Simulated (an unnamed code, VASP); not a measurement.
# Cross-check of Sn between VASP and the unnamed code, part 4 of 5

Aim: how closely do two programs agree when they are given the same cell, functional and k mesh? The structure shown is the end of the unnamed-code relaxation below.

VASP 6.6.1 and the unnamed code.

So far. Step 3 (VASP: single point, PBEsol, pair 1): The run ends at a pressure of 5.59 GPa, with forces up to 7.6e-4 eV/Å.

**6. VASP: single point, PBEsol, pair 2**

Level of this step: PBEsol; plane waves and PAW (Sn_d) (VASP).

The same cell, functional, mesh and smearing now go to VASP, with its own data sets.

INCAR

```
SYSTEM = Sn
PREC = Accurate
ENCUT = 500
EDIFF = 1E-06
NELM = 120
ISMEAR = 0
SIGMA = 0.015
LREAL = .FALSE.
ALGO = Normal
GGA = PS
NBANDS = 20
LORBIT = 11
LWAVE = .FALSE.
LCHARG = .FALSE.
ISIF = 2
ISYM = 2
LASPH = .TRUE.
GGA_COMPAT = .FALSE.
KPAR = 2
```

POSCAR

```
Sn
1.0
   -0.0048689434      3.3102613935      3.3102613935
    3.3102613935     -0.0048689434      3.3102613935
    3.3102613935      3.3102613935     -0.0048689434
Sn
2
Direct
    0.4998157118      0.4998157118      0.4998157118
    0.7501842882      0.7501842882      0.7501842882
```

KPOINTS

```
Points of the shifted mesh
1728
Reciprocal
 0.0416666667  0.0416666667  0.0416666667 1
 0.0416666667  0.0416666667  0.1250000000 1
 0.0416666667  0.0416666667  0.2083333333 1
 0.0416666667  0.0416666667  0.2916666667 1
 0.0416666667  0.0416666667  0.3750000000 1
 0.0416666667  0.0416666667  0.4583333333 1
 0.0416666667  0.0416666667  0.5416666667 1
 0.0416666667  0.0416666667  0.6250000000 1
 0.0416666667  0.0416666667  0.7083333333 1
 0.0416666667  0.0416666667  0.7916666667 1
 0.0416666667  0.0416666667  0.8750000000 1
 0.0416666667  0.0416666667  0.9583333333 1
 0.0416666667  0.1250000000  0.0416666667 1
 0.0416666667  0.1250000000  0.1250000000 1
 0.0416666667  0.1250000000  0.2083333333 1
 0.0416666667  0.1250000000  0.2916666667 1
 0.0416666667  0.1250000000  0.3750000000 1
 0.0416666667  0.1250000000  0.4583333333 1
 0.0416666667  0.1250000000  0.5416666667 1
 0.0416666667  0.1250000000  0.6250000000 1
 0.0416666667  0.1250000000  0.7083333333 1
 0.0416666667  0.1250000000  0.7916666667 1
 0.0416666667  0.1250000000  0.8750000000 1
 0.0416666667  0.1250000000  0.9583333333 1
 0.0416666667  0.2083333333  0.0416666667 1
 0.0416666667  0.2083333333  0.1250000000 1
 0.0416666667  0.2083333333  0.2083333333 1
 0.0416666667  0.2083333333  0.2916666667 1
 0.0416666667  0.2083333333  0.3750000000 1
 0.0416666667  0.2083333333  0.4583333333 1
 0.0416666667  0.2083333333  0.5416666667 1
 0.0416666667  0.2083333333  0.6250000000 1
 0.0416666667  0.2083333333  0.7083333333 1
 0.0416666667  0.2083333333  0.7916666667 1
 0.0416666667  0.2083333333  0.8750000000 1
 0.0416666667  0.2083333333  0.9583333333 1
 0.0416666667  0.2916666667  0.0416666667 1
 0.0416666667  0.2916666667  0.1250000000 1
 0.0416666667  0.2916666667  0.2083333333 1
 0.0416666667  0.2916666667  0.2916666667 1
 0.0416666667  0.2916666667  0.3750000000 1
 0.0416666667  0.2916666667  0.4583333333 1
 0.0416666667  0.2916666667  0.5416666667 1
 0.0416666667  0.2916666667  0.6250000000 1
 0.0416666667  0.2916666667  0.7083333333 1
 0.0416666667  0.2916666667  0.7916666667 1
 0.0416666667  0.2916666667  0.8750000000 1
 0.0416666667  0.2916666667  0.9583333333 1
 0.0416666667  0.3750000000  0.0416666667 1
 0.0416666667  0.3750000000  0.1250000000 1
 0.0416666667  0.3750000000  0.2083333333 1
 0.0416666667  0.3750000000  0.2916666667 1
 0.0416666667  0.3750000000  0.3750000000 1
 0.0416666667  0.3750000000  0.4583333333 1
 0.0416666667  0.3750000000  0.5416666667 1
 0.0416666667  0.3750000000  0.6250000000 1
 0.0416666667  0.3750000000  0.7083333333 1
 0.0416666667  0.3750000000  0.7916666667 1
 0.0416666667  0.3750000000  0.8750000000 1
 0.0416666667  0.3750000000  0.9583333333 1
 0.0416666667  0.4583333333  0.0416666667 1
 0.0416666667  0.4583333333  0.1250000000 1
 0.0416666667  0.4583333333  0.2083333333 1
 0.0416666667  0.4583333333  0.2916666667 1
 0.0416666667  0.4583333333  0.3750000000 1
 0.0416666667  0.4583333333  0.4583333333 1
 0.0416666667  0.4583333333  0.5416666667 1
 0.0416666667  0.4583333333  0.6250000000 1
 0.0416666667  0.4583333333  0.7083333333 1
 0.0416666667  0.4583333333  0.7916666667 1
 0.0416666667  0.4583333333  0.8750000000 1
 0.0416666667  0.4583333333  0.9583333333 1
 0.0416666667  0.5416666667  0.0416666667 1
 0.0416666667  0.5416666667  0.1250000000 1
 0.0416666667  0.5416666667  0.2083333333 1
 0.0416666667  0.5416666667  0.2916666667 1
 0.0416666667  0.5416666667  0.3750000000 1
 0.0416666667  0.5416666667  0.4583333333 1
 0.0416666667  0.5416666667  0.5416666667 1
 0.0416666667  0.5416666667  0.6250000000 1
 0.0416666667  0.5416666667  0.7083333333 1
 0.0416666667  0.5416666667  0.7916666667 1
 0.0416666667  0.5416666667  0.8750000000 1
 0.0416666667  0.5416666667  0.9583333333 1
 0.0416666667  0.6250000000  0.0416666667 1
 0.0416666667  0.6250000000  0.1250000000 1
 0.0416666667  0.6250000000  0.2083333333 1
 0.0416666667  0.6250000000  0.2916666667 1
 0.0416666667  0.6250000000  0.3750000000 1
 0.0416666667  0.6250000000  0.4583333333 1
 0.0416666667  0.6250000000  0.5416666667 1
 0.0416666667  0.6250000000  0.6250000000 1
 0.0416666667  0.6250000000  0.7083333333 1
 0.0416666667  0.6250000000  0.7916666667 1
 0.0416666667  0.6250000000  0.8750000000 1
 0.0416666667  0.6250000000  0.9583333333 1
 0.0416666667  0.7083333333  0.0416666667 1
 0.0416666667  0.7083333333  0.1250000000 1
 0.0416666667  0.7083333333  0.2083333333 1
 0.0416666667  0.7083333333  0.2916666667 1
 0.0416666667  0.7083333333  0.3750000000 1
 0.0416666667  0.7083333333  0.4583333333 1
 0.0416666667  0.7083333333  0.5416666667 1
 0.0416666667  0.7083333333  0.6250000000 1
 0.0416666667  0.7083333333  0.7083333333 1
 0.0416666667  0.7083333333  0.7916666667 1
 0.0416666667  0.7083333333  0.8750000000 1
 0.0416666667  0.7083333333  0.9583333333 1
 0.0416666667  0.7916666667  0.0416666667 1
 0.0416666667  0.7916666667  0.1250000000 1
 0.0416666667  0.7916666667  0.2083333333 1
 0.0416666667  0.7916666667  0.2916666667 1
[... 1390 lines left out ...]
 0.8750000000  0.4583333333  0.1250000000 1
 0.8750000000  0.4583333333  0.2083333333 1
 0.8750000000  0.4583333333  0.2916666667 1
 0.8750000000  0.4583333333  0.3750000000 1
 0.8750000000  0.4583333333  0.4583333333 1
 0.8750000000  0.4583333333  0.5416666667 1
 0.8750000000  0.4583333333  0.6250000000 1
 0.8750000000  0.4583333333  0.7083333333 1
 0.8750000000  0.4583333333  0.7916666667 1
 0.8750000000  0.4583333333  0.8750000000 1
 0.8750000000  0.4583333333  0.9583333333 1
 0.8750000000  0.5416666667  0.0416666667 1
 0.8750000000  0.5416666667  0.1250000000 1
 0.8750000000  0.5416666667  0.2083333333 1
 0.8750000000  0.5416666667  0.2916666667 1
 0.8750000000  0.5416666667  0.3750000000 1
 0.8750000000  0.5416666667  0.4583333333 1
 0.8750000000  0.5416666667  0.5416666667 1
 0.8750000000  0.5416666667  0.6250000000 1
 0.8750000000  0.5416666667  0.7083333333 1
 0.8750000000  0.5416666667  0.7916666667 1
 0.8750000000  0.5416666667  0.8750000000 1
 0.8750000000  0.5416666667  0.9583333333 1
 0.8750000000  0.6250000000  0.0416666667 1
 0.8750000000  0.6250000000  0.1250000000 1
 0.8750000000  0.6250000000  0.2083333333 1
 0.8750000000  0.6250000000  0.2916666667 1
 0.8750000000  0.6250000000  0.3750000000 1
 0.8750000000  0.6250000000  0.4583333333 1
 0.8750000000  0.6250000000  0.5416666667 1
 0.8750000000  0.6250000000  0.6250000000 1
 0.8750000000  0.6250000000  0.7083333333 1
 0.8750000000  0.6250000000  0.7916666667 1
 0.8750000000  0.6250000000  0.8750000000 1
 0.8750000000  0.6250000000  0.9583333333 1
 0.8750000000  0.7083333333  0.0416666667 1
 0.8750000000  0.7083333333  0.1250000000 1
 0.8750000000  0.7083333333  0.2083333333 1
 0.8750000000  0.7083333333  0.2916666667 1
 0.8750000000  0.7083333333  0.3750000000 1
 0.8750000000  0.7083333333  0.4583333333 1
 0.8750000000  0.7083333333  0.5416666667 1
 0.8750000000  0.7083333333  0.6250000000 1
 0.8750000000  0.7083333333  0.7083333333 1
 0.8750000000  0.7083333333  0.7916666667 1
 0.8750000000  0.7083333333  0.8750000000 1
 0.8750000000  0.7083333333  0.9583333333 1
 0.8750000000  0.7916666667  0.0416666667 1
 0.8750000000  0.7916666667  0.1250000000 1
 0.8750000000  0.7916666667  0.2083333333 1
 0.8750000000  0.7916666667  0.2916666667 1
 0.8750000000  0.7916666667  0.3750000000 1
 0.8750000000  0.7916666667  0.4583333333 1
 0.8750000000  0.7916666667  0.5416666667 1
 0.8750000000  0.7916666667  0.6250000000 1
 0.8750000000  0.7916666667  0.7083333333 1
 0.8750000000  0.7916666667  0.7916666667 1
 0.8750000000  0.7916666667  0.8750000000 1
 0.8750000000  0.7916666667  0.9583333333 1
 0.8750000000  0.8750000000  0.0416666667 1
 0.8750000000  0.8750000000  0.1250000000 1
 0.8750000000  0.8750000000  0.2083333333 1
 0.8750000000  0.8750000000  0.2916666667 1
 0.8750000000  0.8750000000  0.3750000000 1
 0.8750000000  0.8750000000  0.4583333333 1
 0.8750000000  0.8750000000  0.5416666667 1
 0.8750000000  0.8750000000  0.6250000000 1
 0.8750000000  0.8750000000  0.7083333333 1
 0.8750000000  0.8750000000  0.7916666667 1
 0.8750000000  0.8750000000  0.8750000000 1
 0.8750000000  0.8750000000  0.9583333333 1
 0.8750000000  0.9583333333  0.0416666667 1
 0.8750000000  0.9583333333  0.1250000000 1
 0.8750000000  0.9583333333  0.2083333333 1
 0.8750000000  0.9583333333  0.2916666667 1
 0.8750000000  0.9583333333  0.3750000000 1
 0.8750000000  0.9583333333  0.4583333333 1
 0.8750000000  0.9583333333  0.5416666667 1
 0.8750000000  0.9583333333  0.6250000000 1
 0.8750000000  0.9583333333  0.7083333333 1
 0.8750000000  0.9583333333  0.7916666667 1
 0.8750000000  0.9583333333  0.8750000000 1
 0.8750000000  0.9583333333  0.9583333333 1
 0.9583333333  0.0416666667  0.0416666667 1
 0.9583333333  0.0416666667  0.1250000000 1
 0.9583333333  0.0416666667  0.2083333333 1
 0.9583333333  0.0416666667  0.2916666667 1
 0.9583333333  0.0416666667  0.3750000000 1
 0.9583333333  0.0416666667  0.4583333333 1
 0.9583333333  0.0416666667  0.5416666667 1
 0.9583333333  0.0416666667  0.6250000000 1
 0.9583333333  0.0416666667  0.7083333333 1
 0.9583333333  0.0416666667  0.7916666667 1
 0.9583333333  0.0416666667  0.8750000000 1
 0.9583333333  0.0416666667  0.9583333333 1
 0.9583333333  0.1250000000  0.0416666667 1
 0.9583333333  0.1250000000  0.1250000000 1
 0.9583333333  0.1250000000  0.2083333333 1
 0.9583333333  0.1250000000  0.2916666667 1
 0.9583333333  0.1250000000  0.3750000000 1
 0.9583333333  0.1250000000  0.4583333333 1
 0.9583333333  0.1250000000  0.5416666667 1
 0.9583333333  0.1250000000  0.6250000000 1
 0.9583333333  0.1250000000  0.7083333333 1
 0.9583333333  0.1250000000  0.7916666667 1
 0.9583333333  0.1250000000  0.8750000000 1
 0.9583333333  0.1250000000  0.9583333333 1
 0.9583333333  0.2083333333  0.0416666667 1
 0.9583333333  0.2083333333  0.1250000000 1
 0.9583333333  0.2083333333  0.2083333333 1
 0.9583333333  0.2083333333  0.2916666667 1
 0.9583333333  0.2083333333  0.3750000000 1
 0.9583333333  0.2083333333  0.4583333333 1
 0.9583333333  0.2083333333  0.5416666667 1
 0.9583333333  0.2083333333  0.6250000000 1
 0.9583333333  0.2083333333  0.7083333333 1
 0.9583333333  0.2083333333  0.7916666667 1
 0.9583333333  0.2083333333  0.8750000000 1
 0.9583333333  0.2083333333  0.9583333333 1
 0.9583333333  0.2916666667  0.0416666667 1
 0.9583333333  0.2916666667  0.1250000000 1
 0.9583333333  0.2916666667  0.2083333333 1
 0.9583333333  0.2916666667  0.2916666667 1
 0.9583333333  0.2916666667  0.3750000000 1
 0.9583333333  0.2916666667  0.4583333333 1
 0.9583333333  0.2916666667  0.5416666667 1
 0.9583333333  0.2916666667  0.6250000000 1
 0.9583333333  0.2916666667  0.7083333333 1
 0.9583333333  0.2916666667  0.7916666667 1
 0.9583333333  0.2916666667  0.8750000000 1
 0.9583333333  0.2916666667  0.9583333333 1
 0.9583333333  0.3750000000  0.0416666667 1
 0.9583333333  0.3750000000  0.1250000000 1
 0.9583333333  0.3750000000  0.2083333333 1
 0.9583333333  0.3750000000  0.2916666667 1
 0.9583333333  0.3750000000  0.3750000000 1
 0.9583333333  0.3750000000  0.4583333333 1
 0.9583333333  0.3750000000  0.5416666667 1
 0.9583333333  0.3750000000  0.6250000000 1
 0.9583333333  0.3750000000  0.7083333333 1
 0.9583333333  0.3750000000  0.7916666667 1
 0.9583333333  0.3750000000  0.8750000000 1
 0.9583333333  0.3750000000  0.9583333333 1
 0.9583333333  0.4583333333  0.0416666667 1
 0.9583333333  0.4583333333  0.1250000000 1
 0.9583333333  0.4583333333  0.2083333333 1
 0.9583333333  0.4583333333  0.2916666667 1
 0.9583333333  0.4583333333  0.3750000000 1
 0.9583333333  0.4583333333  0.4583333333 1
 0.9583333333  0.4583333333  0.5416666667 1
 0.9583333333  0.4583333333  0.6250000000 1
 0.9583333333  0.4583333333  0.7083333333 1
 0.9583333333  0.4583333333  0.7916666667 1
 0.9583333333  0.4583333333  0.8750000000 1
 0.9583333333  0.4583333333  0.9583333333 1
 0.9583333333  0.5416666667  0.0416666667 1
 0.9583333333  0.5416666667  0.1250000000 1
 0.9583333333  0.5416666667  0.2083333333 1
 0.9583333333  0.5416666667  0.2916666667 1
 0.9583333333  0.5416666667  0.3750000000 1
 0.9583333333  0.5416666667  0.4583333333 1
 0.9583333333  0.5416666667  0.5416666667 1
 0.9583333333  0.5416666667  0.6250000000 1
 0.9583333333  0.5416666667  0.7083333333 1
 0.9583333333  0.5416666667  0.7916666667 1
 0.9583333333  0.5416666667  0.8750000000 1
 0.9583333333  0.5416666667  0.9583333333 1
 0.9583333333  0.6250000000  0.0416666667 1
 0.9583333333  0.6250000000  0.1250000000 1
 0.9583333333  0.6250000000  0.2083333333 1
 0.9583333333  0.6250000000  0.2916666667 1
 0.9583333333  0.6250000000  0.3750000000 1
 0.9583333333  0.6250000000  0.4583333333 1
 0.9583333333  0.6250000000  0.5416666667 1
 0.9583333333  0.6250000000  0.6250000000 1
 0.9583333333  0.6250000000  0.7083333333 1
 0.9583333333  0.6250000000  0.7916666667 1
 0.9583333333  0.6250000000  0.8750000000 1
 0.9583333333  0.6250000000  0.9583333333 1
 0.9583333333  0.7083333333  0.0416666667 1
 0.9583333333  0.7083333333  0.1250000000 1
 0.9583333333  0.7083333333  0.2083333333 1
 0.9583333333  0.7083333333  0.2916666667 1
 0.9583333333  0.7083333333  0.3750000000 1
 0.9583333333  0.7083333333  0.4583333333 1
 0.9583333333  0.7083333333  0.5416666667 1
 0.9583333333  0.7083333333  0.6250000000 1
 0.9583333333  0.7083333333  0.7083333333 1
 0.9583333333  0.7083333333  0.7916666667 1
 0.9583333333  0.7083333333  0.8750000000 1
 0.9583333333  0.7083333333  0.9583333333 1
 0.9583333333  0.7916666667  0.0416666667 1
 0.9583333333  0.7916666667  0.1250000000 1
 0.9583333333  0.7916666667  0.2083333333 1
 0.9583333333  0.7916666667  0.2916666667 1
 0.9583333333  0.7916666667  0.3750000000 1
 0.9583333333  0.7916666667  0.4583333333 1
 0.9583333333  0.7916666667  0.5416666667 1
 0.9583333333  0.7916666667  0.6250000000 1
 0.9583333333  0.7916666667  0.7083333333 1
 0.9583333333  0.7916666667  0.7916666667 1
 0.9583333333  0.7916666667  0.8750000000 1
 0.9583333333  0.7916666667  0.9583333333 1
 0.9583333333  0.8750000000  0.0416666667 1
 0.9583333333  0.8750000000  0.1250000000 1
 0.9583333333  0.8750000000  0.2083333333 1
 0.9583333333  0.8750000000  0.2916666667 1
 0.9583333333  0.8750000000  0.3750000000 1
 0.9583333333  0.8750000000  0.4583333333 1
 0.9583333333  0.8750000000  0.5416666667 1
 0.9583333333  0.8750000000  0.6250000000 1
 0.9583333333  0.8750000000  0.7083333333 1
 0.9583333333  0.8750000000  0.7916666667 1
 0.9583333333  0.8750000000  0.8750000000 1
 0.9583333333  0.8750000000  0.9583333333 1
 0.9583333333  0.9583333333  0.0416666667 1
 0.9583333333  0.9583333333  0.1250000000 1
 0.9583333333  0.9583333333  0.2083333333 1
 0.9583333333  0.9583333333  0.2916666667 1
 0.9583333333  0.9583333333  0.3750000000 1
 0.9583333333  0.9583333333  0.4583333333 1
 0.9583333333  0.9583333333  0.5416666667 1
 0.9583333333  0.9583333333  0.6250000000 1
 0.9583333333  0.9583333333  0.7083333333 1
 0.9583333333  0.9583333333  0.7916666667 1
 0.9583333333  0.9583333333  0.8750000000 1
 0.9583333333  0.9583333333  0.9583333333 1
```

PAW data sets: Sn_d (PBE family, release 64).

The run is started by

```
> mpirun -np 2 vasp_std
```

Numbers of over 12 decimals in the logs are rounded to 6 here.

The log of the run:

```text
[banner, memory and clock lines left out]
running    2 mpi-ranks, on    1 nodes
[...]
[... a notice as in an earlier step ...]

 LDA part: xc-table for (Slater+PW92), standard interpolation
 POSCAR, INCAR and KPOINTS ok, starting setup
[...]
entering main loop
       N       E                     dE             d eps       ncg     rms          rms(c)
DAV:   1     0.219887262251E+03    0.21989E+03   -0.14743E+04 69536   0.194E+03
DAV:   2     0.146978222915E+02   -0.20519E+03   -0.20154E+03 69256   0.435E+02
DAV:   3    -0.779116992471E+01   -0.22489E+02   -0.22350E+02 79368   0.141E+02
DAV:   4    -0.851517693427E+01   -0.72401E+00   -0.72361E+00 78352   0.286E+01
[...]
DAV:  10    -0.845208118794E+01   -0.14833E-04   -0.22921E-05 83252   0.419E-02    0.541E-03
DAV:  11    -0.845208311882E+01   -0.19309E-05   -0.26857E-06 59852   0.126E-02    0.698E-04
DAV:  12    -0.845208305240E+01    0.66415E-07   -0.19076E-07 49132   0.604E-03
   1 F= -.84520831E+01 E0= -.84520828E+01  d E =-.521190E-06
```

Parts of OUTCAR (step 6):

```text
  Total       -0.7048101     -0.7048101     -0.7048101      0.0020464      0.0020464      0.0020464
  in kB      -15.5313313    -15.5313313    -15.5313313      0.0450955      0.0450955      0.0450955
  external PRESSURE =     -15.5313313 kB  Pullay stress =       0.0000000 kB

 POSITION                                       TOTAL-FORCE (eV/Angst)
 -----------------------------------------------------------------------------------
      3.30661      3.30661      3.30661         0.000033      0.000033      0.000033
      4.96296      4.96296      4.96296        -0.000033     -0.000033     -0.000033
 -----------------------------------------------------------------------------------
    total drift:                                0.000000      0.000000      0.000000

  FREE ENERGIE OF THE ION-ELECTRON SYSTEM (eV)
  ---------------------------------------------------
  free  energy   TOTEN  =        -8.4520830524 eV

  energy  without entropy=       -8.4520825312  energy(sigma->0) =       -8.45208279

[... 1 part as in an earlier step ...]

[... 2 further parts left out ...]
[key lines of the parts left out:]
E-fermi :   4.8684
```

The run ends at a pressure of -1.55 GPa.

**7. Side by side**

The two programs side by side:

```tsv
quantity	unnamed code	VASP	difference
pressure (GPa)	-1.50	-1.55	+0.06
```

**8. The unnamed code: relaxation, PBEsol**

This run makes the geometry at which the two programs are then compared. The cell compared in this pair holds 74.10 Å³, against 72.71 Å³ for the pair before.

The structure compared here is the end of the unnamed-code relaxation.

input.yaml

```yaml
crystal:
  lattice:
    - [-0.0048999566, 3.3313464295, 3.3313464295]
    - [3.3313464295, -0.0048999566, 3.3313464295]
    - [3.3313464295, 3.3313464295, -0.0048999566]
  atoms:
    - { symbol: Sn, position: [0.4998157118, 0.4998157118, 0.4998157118] }
    - { symbol: Sn, position: [0.7501842882, 0.7501842882, 0.7501842882] }
kpoints:
  mp_grid: { grid: [12, 12, 12], shift: [0.5, 0.5, 0.5] }
hamiltonian:
  xc: pbesol
  pseudopotentials: { kind: paw, paw: { folder: soft_1 }, xc_functional: pbe }
scf:
  occupations: { method: gaussian, width: 0.015 }
output:
  forces: true
  stress: true
  eigenvalues: true
relax:
  adjacent_minimum: "off"
  f_tol: 0.001
  max_steps: 60
  cell: { stress_tol: 0.01, fix: [volume] }
```

The run is started by

```
> dft run input.yaml --threads 4 --pin off --max-ram 10240MiB --backend cpu --events-out ev --progress --plain --runs-dir out
```

The log of the run:

```text
[...]
Crystal: 2 atoms, lattice volume = 74.105 Å³
Basis set: ecut = 420 eV, 1459 PW (Γ), exchange–correlation on 64×64×64 points (8 copies of the dense FFT grid, shifted against one another)
Bands: 18, of which v1, the nominal top of the filled ones, is band 14 counted from 1 (13 counted from 0)
Symmetry: 12 space group operations
[...]
k-points: 182 of 1728
[...]
k-point 181: bands = [... 10 lower, -1.8489, 0.6937, 5.0907, 5.6526, 7.1589, 9.8087, 10.0853, 12.5170]
--- Relaxed structure (2 steps of the walk, 2 accepted, 1 SCFs on fresh bases) ---
[...]
cell:  # Å, volume = 74.1048 Å³
    - [-0.00426358, 3.331664, 3.331664]
    - [3.331664, -0.00426358, 3.331664]
    - [3.331664, 3.331664, -0.00426358]
  atoms:
    - { symbol: Sn, position: [0.499827, 0.499827, 0.499827] }
    - { symbol: Sn, position: [0.750173, 0.750173, 0.750173] }
[key lines of the parts left out:]
SCF converged after 6 iterations
Free energy (F): -11899.617458 eV
Fermi energy:    6.748635 eV
P = ⅓ Tr σ = -2.1198 GPa (-21.198 kbar)
```

Elapsed: 10 s, on 4 threads of Arm Neoverse V2, shared host; peak memory 0.5 GiB.

(Part 4 of 5 ends here.)

[Lines on the potential files, build, host, timing and source positions are cut from VASP's logs without a mark.]

[Logs are printed without paths, hosts, clocks, repeated set-up lines and the standing remarks that a program may print on its own settings, such as how far it seeks lower states.]

[Hosts, paths, dates, database ids (printed as entryN), source tags and the programs' standing remarks are cut or masked in the printed files.]

[VASP runs that did not converge can be left out without a line of their own.]
